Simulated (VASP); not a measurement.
# Cs3GaCl6 (I4/m) in VASP: further runs

Cs3GaCl6 is run at these levels: PBEsol; tasks: single point.

All numbers are computed with VASP 6.6.1; they aren't measurements. Logs are shortened: lines on timing, memory, paths and dates and some standing lists are left out, and cuts for length are marked.

## (1) The cell of the first run

The structure is tetragonal, space group I4/m (No. 87). The conventional cell has a = 7.823 Å, b = 7.823 Å, c = 11.064 Å, α = 90.00°, β = 90.00°, γ = 90.00°. Cs (site symmetry -4) has 12 Cl at 3.69 to 4.19 Å and 4 Cs at 4.79 Å and 4 Ga at 4.79 Å within 4.9 Å. Cs (site symmetry 4/m) has 6 Cl at 3.17 to 3.19 Å within 4.2 Å. Within 3.1 Å of Ga (site symmetry 4/m) lie 6 Cl at 2.36 to 2.39 Å. Within 3.2 Å of Cl (site symmetry 4) lie 1 Ga at 2.36 Å and 1 Cs at 3.17 Å. Within 3.2 Å of Cl (site symmetry m) lie 1 Ga at 2.39 Å and 1 Cs at 3.19 Å.

## (2) Single point, PBEsol (atoms displaced along a vibrational mode)

Input file INCAR:

```
PREC = Accurate
ENCUT = 520
EDIFF = 1E-6
ISMEAR = 0
SIGMA = 0.05
LREAL = F
LASPH = T
NELM = 80
ALGO = Normal
ISIF = 2
LWAVE = F
LCHARG = F
GGA = PS
NBANDS = 52
```

Input file KPOINTS:

```
regular mesh
0
Gamma
  4 4 4
```

Input file POSCAR:

```
Cs3GaCl6
1.0
    0.0000000000      5.5319423093      5.5319423093
    5.5319423093      0.0000000000      5.5319423093
    5.5319423093      5.5319423093      0.0000000000
Cs Ga Cl
3 1 6
Direct
    0.7500000000      0.7500000000      0.7500000000
    0.2500000000      0.2500000000      0.2500000000
    0.5000000000      0.5000000000      0.5000000000
    0.0000000000      0.0000000000      0.0000000000
    0.7863160592      0.2136839408      0.2136839408
    0.1820494822      0.2453183994      0.7546816006
    0.2136839408      0.7863160592      0.7863160592
    0.2453183994      0.8179505178      0.1820494822
    0.7546816006      0.1820494822      0.8179505178
    0.8179505178      0.7546816006      0.2453183994
```

Potentials or basis: VASP PAW PBE potentials, release 64 (Cs_sv, Ga_d, Cl).

Started as:

```console
> cat potpaw_PBE.64/Cs_sv/POTCAR potpaw_PBE.64/Ga_d/POTCAR potpaw_PBE.64/Cl/POTCAR > POTCAR
> mpirun -np 1 vasp_std > vasp.out
```

OUTCAR:

```text
PREC = Accurate
   ENCUT = 520
   EDIFF = 1E-6
   ISMEAR = 0
   LREAL = F
   LASPH = T
   NELM = 80
   ISIF = 2
   GGA = PS

 ion  position               nearest neighbor table
   1  0.750  0.750  0.750-
   2  0.250  0.250  0.250-
   3  0.500  0.500  0.500-
   4  0.000  0.000  0.000-   5 2.36   7 2.36   6 2.39   8 2.39   9 2.39  10 2.39
   5  0.786  0.214  0.214-   4 2.36
   6  0.182  0.245  0.755-   4 2.39
   7  0.214  0.786  0.786-   4 2.36
   8  0.245  0.818  0.182-   4 2.39
   9  0.755  0.182  0.818-   4 2.39
  10  0.818  0.755  0.245-   4 2.39

  LATTYP: Found a face centered cubic cell.
 ALAT       =    11.0638846186

  Lattice vectors:

 A1 = (   0.0000000000,   5.5319423093,   5.5319423093)
 A2 = (   5.5319423093,   0.0000000000,   5.5319423093)
 A3 = (   5.5319423093,   5.5319423093,   0.0000000000)

Analysis of symmetry for initial positions (statically):
=====================================================================
 Subroutine PRICEL returns:
 Original cell was already a primitive cell.

 Routine SETGRP: Setting up the symmetry group for a
 face centered cubic supercell.

 Subroutine GETGRP returns: Found  8 space group operations
 (whereof  8 operations were pure point group operations)
 out of a pool of 48 trial point group operations.

The static configuration has the point symmetry C_4h.

Analysis of symmetry for dynamics (positions and initial velocities):
=====================================================================
 Subroutine PRICEL returns:
 Original cell was already a primitive cell.

 Routine SETGRP: Setting up the symmetry group for a
 face centered cubic supercell.

 Subroutine GETGRP returns: Found  8 space group operations
 (whereof  8 operations were pure point group operations)
 out of a pool of 48 trial point group operations.

The dynamic configuration has the point symmetry C_4h.

 Subroutine INISYM returns: Found  8 space group operations
 (whereof  8 operations are pure point group operations),
 and found     1 'primitive' translations

----------------------------------------------------------------------------------------

                                     Primitive cell

  volume of cell :     338.5813

  direct lattice vectors                    reciprocal lattice vectors
     0.000000000  5.531942309  5.531942309    -0.090384167  0.090384167  0.090384167
     5.531942309  0.000000000  5.531942309     0.090384167 -0.090384167  0.090384167
     5.531942309  5.531942309  0.000000000     0.090384167  0.090384167 -0.090384167

  length of vectors
     7.823347840  7.823347840  7.823347840     0.156549970  0.156549970  0.156549970

  position of ions in fractional coordinates (direct lattice)
     0.750000000  0.750000000  0.750000000
     0.250000000  0.250000000  0.250000000
     0.500000000  0.500000000  0.500000000
     0.000000000  0.000000000  0.000000000
     0.786316059  0.213683941  0.213683941
     0.182049482  0.245318399  0.754681601
     0.213683941  0.786316059  0.786316059
     0.245318399  0.817950518  0.182049482
     0.754681601  0.182049482  0.817950518
     0.817950518  0.754681601  0.245318399

  ion indices of the primitive-cell ions
   primitive index   ion index
                 1           1
                 2           2
                 3           3
                 4           4
                 5           5
                 6           6
                 7           7
                 8           8
                 9           9
                10          10

----------------------------------------------------------------------------------------

 KPOINTS: regular mesh

Automatic generation of k-mesh.
 Grid dimensions read from file:
 generate k-points for:    4    4    4

 Generating k-lattice:

  Cartesian coordinates                     Fractional coordinates (reciprocal lattice)
    -0.022596042  0.022596042  0.022596042     0.250000000  0.000000000  0.000000000
     0.022596042 -0.022596042  0.022596042     0.000000000  0.250000000  0.000000000
     0.022596042  0.022596042 -0.022596042     0.000000000  0.000000000  0.250000000

  Length of vectors
     0.039137493  0.039137493  0.039137493

  Shift w.r.t. Gamma in fractional coordinates (k-lattice)
     0.000000000  0.000000000  0.000000000

 Subroutine IBZKPT returns following result:
 ===========================================

 Found     14 irreducible k-points:

 Following reciprocal coordinates:
            Coordinates               Weight
  0.000000  0.000000  0.000000      1.000000
  0.250000  0.000000  0.000000      8.000000
  0.500000  0.000000  0.000000      4.000000
  0.250000  0.250000  0.000000      4.000000
  0.000000  0.250000  0.250000      2.000000
  0.500000  0.250000  0.000000      8.000000
  0.000000  0.500000  0.250000      8.000000
  0.250000  0.250000 -0.250000      8.000000
 -0.250000  0.250000  0.000000      8.000000
  0.000000 -0.250000  0.250000      4.000000
[... 38 lines left out ...]
  Fermi-wavevector in a.u.,A,eV,Ry     =   1.020450  1.928371 14.167999  1.041319
  Thomas-Fermi vector in A             =   2.154020
   LORBIT       =      0    0 simple, 1 ext, 2 COOP (PROOUT), +10 PAW based schemes
   GGA     = PS    functional components
   LHFCALC =     F    Hartree Fock is set to
   AEXX    =    0.0000 exact exchange contribution
   IVDW    =     0    specifies the selected vdW correction
   LEPSILON=     F    determine dielectric tensor
   LRPA    =     F    only Hartree local field effects (RPA)
 non-spin polarized calculation
 Gauss-broadening in eV      SIGMA  =   0.05
  energy-cutoff  :      520.00
  volume of cell :      338.58
 maximum number of plane-waves:      9185
 NGX is ok and might be reduce to    60
   NGX = 29   NGY = 29   NGZ = 29

 number of electron      82.0000002 magnetization

 Free energy of the ion-electron system (eV)
  ---------------------------------------------------
  ext. energy  EPLUGINS =         0.00000000
  ---------------------------------------------------
  free energy    TOTEN  =       -34.63886535 eV

  energy without entropy =      -34.63886535  energy(sigma->0) =      -34.63886535

 E-fermi :  -0.4243     XC(G=0):  -8.0085

 val. band max:       -0.6710947765   @ k =   0.2500   0.2500   0.0000
 cond. band min:       3.0009463178   @ k =   0.0000   0.0000   0.0000
 fundamental gap:      3.6720410943
 Fermi energy:        -0.4243216411

 k-point     1 :       0.0000    0.0000    0.0000
  band No.  band energies     occupation
      1     -20.0320      2.00000
      2     -20.0234      2.00000
      3     -19.6311      2.00000
      4     -14.2867      2.00000
      5     -14.2368      2.00000
      6     -14.1364      2.00000
[... 44 lines left out ...]
     51       6.0901      0.00000
     52       6.5204      0.00000

 k-point     2 :       0.2500    0.0000    0.0000
  band No.  band energies     occupation
      1     -20.0303      2.00000
      2     -20.0243      2.00000
      3     -19.6314      2.00000
      4     -14.2913      2.00000
      5     -14.2394      2.00000
      6     -14.1508      2.00000
[... 44 lines left out ...]
     51       6.4106      0.00000
     52       7.0271      0.00000

 k-point     3 :       0.5000    0.0000    0.0000
  band No.  band energies     occupation
      1     -20.0271      2.00000
      2     -20.0268      2.00000
      3     -19.6318      2.00000
      4     -14.2959      2.00000
      5     -14.2419      2.00000
      6     -14.1646      2.00000
[... 44 lines left out ...]
     51       6.6238      0.00000
     52       7.1385      0.00000
[... 496 lines left out ...]
 k-point    13 :      -0.2500    0.5000    0.2500
  band No.  band energies     occupation
      1     -20.0269      2.00000
      2     -20.0264      2.00000
      3     -19.6321      2.00000
      4     -14.2865      2.00000
      5     -14.2386      2.00000
      6     -14.1555      2.00000
[... 44 lines left out ...]
     51       6.8966      0.00000
     52       7.2657      0.00000

 k-point    14 :       0.5000    0.2500   -0.2500
  band No.  band energies     occupation
      1     -20.0267      2.00000
      2     -20.0267      2.00000
      3     -19.6321      2.00000
      4     -14.2965      2.00000
      5     -14.2346      2.00000
      6     -14.1493      2.00000
[... 44 lines left out ...]
     51       6.9167      0.00000
     52       7.2520      0.00000

------------------------ aborting loop because EDIFF is reached ----------------------------------------

  FORCE on cell =-STRESS in cart. coord.  units (eV):
  Direction    XX          YY          ZZ          XY          YZ          ZX
  --------------------------------------------------------------------------------------
  -------------------------------------------------------------------------------------
  Total       -0.1241361     -0.6880758     -0.6880758      0.0000000     -0.0000001      0.0000000
  in kB       -0.5874159     -3.2559968     -3.2559968      0.0000000     -0.0000005      0.0000000
  external PRESSURE =      -2.3664698 kB  Pullay stress =       0.0000000 kB

 VOLUME and BASIS-vectors are now :
 -----------------------------------------------------------------------------
  energy-cutoff  :      520.00
  volume of cell :      338.58
      direct lattice vectors                 reciprocal lattice vectors
     0.000000000  5.531942309  5.531942309    -0.090384167  0.090384167  0.090384167
     5.531942309  0.000000000  5.531942309     0.090384167 -0.090384167  0.090384167
     5.531942309  5.531942309  0.000000000     0.090384167  0.090384167 -0.090384167

 POSITION                                       TOTAL-FORCE (eV/Angst)
 -----------------------------------------------------------------------------------
      8.29791      8.29791      8.29791         0.000000     -0.000000      0.000000
      2.76597      2.76597      2.76597        -0.000000     -0.000000      0.000000
      5.53194      5.53194      5.53194         0.000000     -0.000000     -0.000000
      0.00000      0.00000      0.00000         0.000000     -0.000000      0.000000
      2.36417      5.53194      5.53194        -0.111430     -0.000000      0.000000
      5.53194      5.18194      2.36417         0.000000     -0.040328     -0.169777
      8.69971      5.53194      5.53194         0.111430     -0.000000      0.000000
      5.53194      2.36417      5.88194         0.000000     -0.169777      0.040328
      5.53194      8.69971      5.18194         0.000000      0.169777     -0.040328
      5.53194      5.88194      8.69971         0.000000      0.040328      0.169777
 -----------------------------------------------------------------------------------
    total drift:                                0.000000     -0.000000      0.000000

  FREE ENERGIE OF THE ION-ELECTRON SYSTEM (eV)
  ---------------------------------------------------
  free  energy   TOTEN  =       -34.6388653488 eV

  energy  without entropy=      -34.6388653488  energy(sigma->0) =      -34.63886535
```

Wall time 6.8 min (1 thread of AMD EPYC 7R13 (Zen 3), shared host); peak memory 0.54 GiB.

What came out:

| Quantity | Value |
| --- | --- |
| Free energy | -34.6389 eV |
| Pressure | -0.2 GPa |
| Largest force | 0.175 eV/Å |
| Band gap on the k mesh | 3.67 eV |

Forces on the atoms (eV/Å):
```
Cs   0.000  0.000  0.000
Cs   0.000  0.000  0.000
Cs   0.000  0.000  0.000
Ga   0.000  0.000  0.000
Cl  -0.111  0.000  0.000
Cl   0.000 -0.040 -0.170
Cl   0.111  0.000  0.000
Cl   0.000 -0.170  0.040
Cl   0.000  0.170 -0.040
Cl   0.000  0.040  0.170
```

Stress tensor (GPa, compression positive):
```
-0.06  0.00  0.00
 0.00 -0.33  0.00
 0.00  0.00 -0.33
```

Levels at points of the mesh, in eV from the valence-band top:
```csv
k point,band 39,band 40,band 41,band 42,band 43,band 44
"(0.00, 0.00, 0.00)",-0.05,0.00,0.00,3.67,5.32,6.12
"(0.50, 0.00, 0.00)",-0.12,-0.10,-0.05,4.37,6.16,6.39
"(0.50, 0.50, 0.00)",-0.29,-0.24,0.00,3.79,6.43,6.53
"(0.00, 0.50, 0.50)",-0.29,-0.29,-0.01,3.84,6.44,6.60
```

Caveat: the cell differs from its parent crystal (atoms displaced along a vibrational mode); the PAW data sets were made with another functional, which shifts forces and pressure a little; spin-orbit coupling is left out, which moves the levels of the heavy elements. A k mesh can miss the band edges.

## (3) Single point, PBEsol (atoms displaced along a vibrational mode)

Input file INCAR:

```
SYSTEM = Cs3GaCl6
  ALGO = Normal
  EDIFF = 1E-6
  ENCUT = 520
  GGA = PS
  ISIF = 2
  ISMEAR = 0
  LASPH = .TRUE.
  LCHARG = .FALSE.
  LREAL = .FALSE.
  LWAVE = .FALSE.
  NBANDS = 52
  NELM = 60
  PREC = Accurate
  SIGMA = 0.05
```

Input file KPOINTS:

```
k-points
0
G
  4 4 4
  0 0 0
```

Changes to POSCAR since step 2:

```diff
@@ -13,6 +13,6 @@
     0.7863160592      0.2136839408      0.2136839408
-    0.1820494822      0.2453183994      0.7546816006
+    0.1910878989      0.2362799827      0.7637200173
     0.2136839408      0.7863160592      0.7863160592
-    0.2453183994      0.8179505178      0.1820494822
-    0.7546816006      0.1820494822      0.8179505178
-    0.8179505178      0.7546816006      0.2453183994
+    0.2362799827      0.8089121011      0.1910878989
+    0.7637200173      0.1910878989      0.8089121011
+    0.8089121011      0.7637200173      0.2362799827
```

Potentials or basis: VASP PAW PBE potentials, release 64 (Cs_sv, Ga_d, Cl).

Started as:

```console
> cat potpaw_PBE.64/Cs_sv/POTCAR potpaw_PBE.64/Ga_d/POTCAR potpaw_PBE.64/Cl/POTCAR > POTCAR
> mpirun -np 1 vasp_std > vasp.out
```

It took 6.3 min on 1 thread of Intel Xeon 8481C, shared host; peak memory 0.61 GiB.

Results (log left out):

```yaml
Free_energy: -34.6213 eV
Pressure: -0.1 GPa
Largest_force: 0.105 eV/Å
Band_gap_on_the_k_mesh: 3.71 eV
```

Forces in eV/Å, atoms in the order of the input:
```
Cs   0.000  0.000  0.000
Cs   0.000  0.000  0.000
Cs   0.000  0.000  0.000
Ga   0.000  0.000  0.000
Cl  -0.063  0.000  0.000
Cl   0.000 -0.045 -0.095
Cl   0.063  0.000  0.000
Cl   0.000 -0.095  0.045
Cl   0.000  0.095 -0.045
Cl   0.000  0.045  0.095
```

Stress tensor (GPa, compression positive):
```
-0.04  0.00  0.00
 0.00 -0.17  0.00
 0.00  0.00 -0.17
```

Levels at points of the mesh, in eV from the valence-band top:
| k point | band 37 | band 38 | band 39 | band 40 | band 41 | band 42 | band 43 | band 44 | band 45 | band 46 |
| --- | --- | --- | --- | --- | --- | --- | --- | --- | --- | --- |
| (0.00, 0.00, 0.00) | -0.41 | -0.41 | -0.02 | 0.00 | 0.00 | 3.71 | 5.27 | 6.10 | 6.21 | 6.41 |
| (0.50, 0.00, 0.00) | -0.42 | -0.42 | -0.13 | -0.10 | -0.08 | 4.45 | 6.13 | 6.34 | 6.54 | 6.68 |
| (0.50, 0.50, 0.00) | -0.48 | -0.47 | -0.30 | -0.28 | -0.01 | 3.84 | 6.39 | 6.47 | 6.96 | 7.02 |
| (0.00, 0.50, 0.50) | -0.46 | -0.46 | -0.30 | -0.30 | -0.01 | 3.88 | 6.42 | 6.48 | 6.91 | 7.03 |

Caveat: the cell differs from its parent crystal (atoms displaced along a vibrational mode); the PAW data sets were made with another functional, which shifts forces and pressure a little; spin-orbit coupling is left out, which moves the levels of the heavy elements. A k mesh can miss the band edges.

## (4) Single point, PBEsol (atoms displaced along a vibrational mode)

Input file INCAR:

```
PREC = Accurate
ENCUT = 520
EDIFF = 1E-6
ISMEAR = 0
SIGMA = 0.05
LREAL = False
LASPH = True
NELM = 60
ALGO = Normal
ISIF = 2
LWAVE = False
LCHARG = True
GGA = PS
LELF = True
LVHAR = True
NBANDS = 52
```

Input file KPOINTS:

```
regular mesh
0
Gamma
  4 4 4
```

Changes to POSCAR since step 3:

```diff
@@ -13,6 +13,6 @@
     0.7863160592      0.2136839408      0.2136839408
-    0.1910878989      0.2362799827      0.7637200173
+    0.2001263157      0.2272415659      0.7727584341
     0.2136839408      0.7863160592      0.7863160592
-    0.2362799827      0.8089121011      0.1910878989
-    0.7637200173      0.1910878989      0.8089121011
-    0.8089121011      0.7637200173      0.2362799827
+    0.2272415659      0.7998736843      0.2001263157
+    0.7727584341      0.2001263157      0.7998736843
+    0.7998736843      0.7727584341      0.2272415659
```

Started as:

```console
> cat potpaw_PBE.64/Cs_sv/POTCAR potpaw_PBE.64/Ga_d/POTCAR potpaw_PBE.64/Cl/POTCAR > POTCAR
> mpirun -np 1 vasp_std > vasp.out
```

Run time: 6.9 min. Hardware: 1 thread of Intel Xeon 8481C, shared host; peak memory 0.62 GiB.

Results (log left out):

```yaml
Free_energy: -34.6052 eV
Pressure: 0.0 GPa
Largest_force: 0.053 eV/Å
Band_gap_on_the_k_mesh: 3.73 eV
```

Forces in eV/Å, atoms in the order of the input:
```
Cs   0.000  0.000  0.000
Cs   0.000  0.000  0.000
Cs   0.000  0.000  0.000
Ga   0.000  0.000  0.000
Cl  -0.029  0.000  0.000
Cl   0.000 -0.033 -0.041
Cl   0.029  0.000  0.000
Cl   0.000 -0.041  0.033
Cl   0.000  0.041 -0.033
Cl   0.000  0.033  0.041
```

Levels at points of the mesh, in eV from the valence-band top:
```tsv
k point	band 37	band 38	band 39	band 40	band 41	band 42	band 43	band 44	band 45	band 46
(0.00, 0.00, 0.00)	-0.43	-0.43	-0.01	0.00	0.00	3.73	5.23	6.08	6.12	6.38
(0.50, 0.00, 0.00)	-0.42	-0.42	-0.13	-0.11	-0.10	4.50	6.12	6.30	6.51	6.71
(0.50, 0.50, 0.00)	-0.49	-0.48	-0.31	-0.30	-0.01	3.89	6.37	6.42	6.97	6.99
(0.00, 0.50, 0.50)	-0.48	-0.48	-0.31	-0.31	-0.01	3.90	6.40	6.41	6.94	7.01
```

Caveat: the cell differs from its parent crystal (atoms displaced along a vibrational mode); the PAW data sets were made with another functional, which shifts forces and pressure a little; spin-orbit coupling is left out, which moves the levels of the heavy elements. A k mesh can miss the band edges.

## (5) Summary

```csv
cell,gap on the mesh (eV),pressure (GPa),largest force (eV/Å)
"as given, atomic positions A",3.67,-0.2,0.17
"as given, atomic positions B",3.71,-0.1,0.10
"as given, atomic positions C",3.73,0.0,0.05
```

Alike in all rows: task single point; level PBEsol; potentials or basis VASP PAW PBE potentials, release 64 (Cs_sv, Ga_d, Cl); no spin polarisation; k mesh 4 × 4 × 4; cutoff (eV) 520; smearing gaussian 0.05 eV.

Caveats: the PAW data sets were made with another functional, which shifts forces and pressure a little; spin-orbit coupling is left out, which moves the levels of the heavy elements.

Total energies depend on the potentials used, so only differences within one code and one set of settings carry meaning.
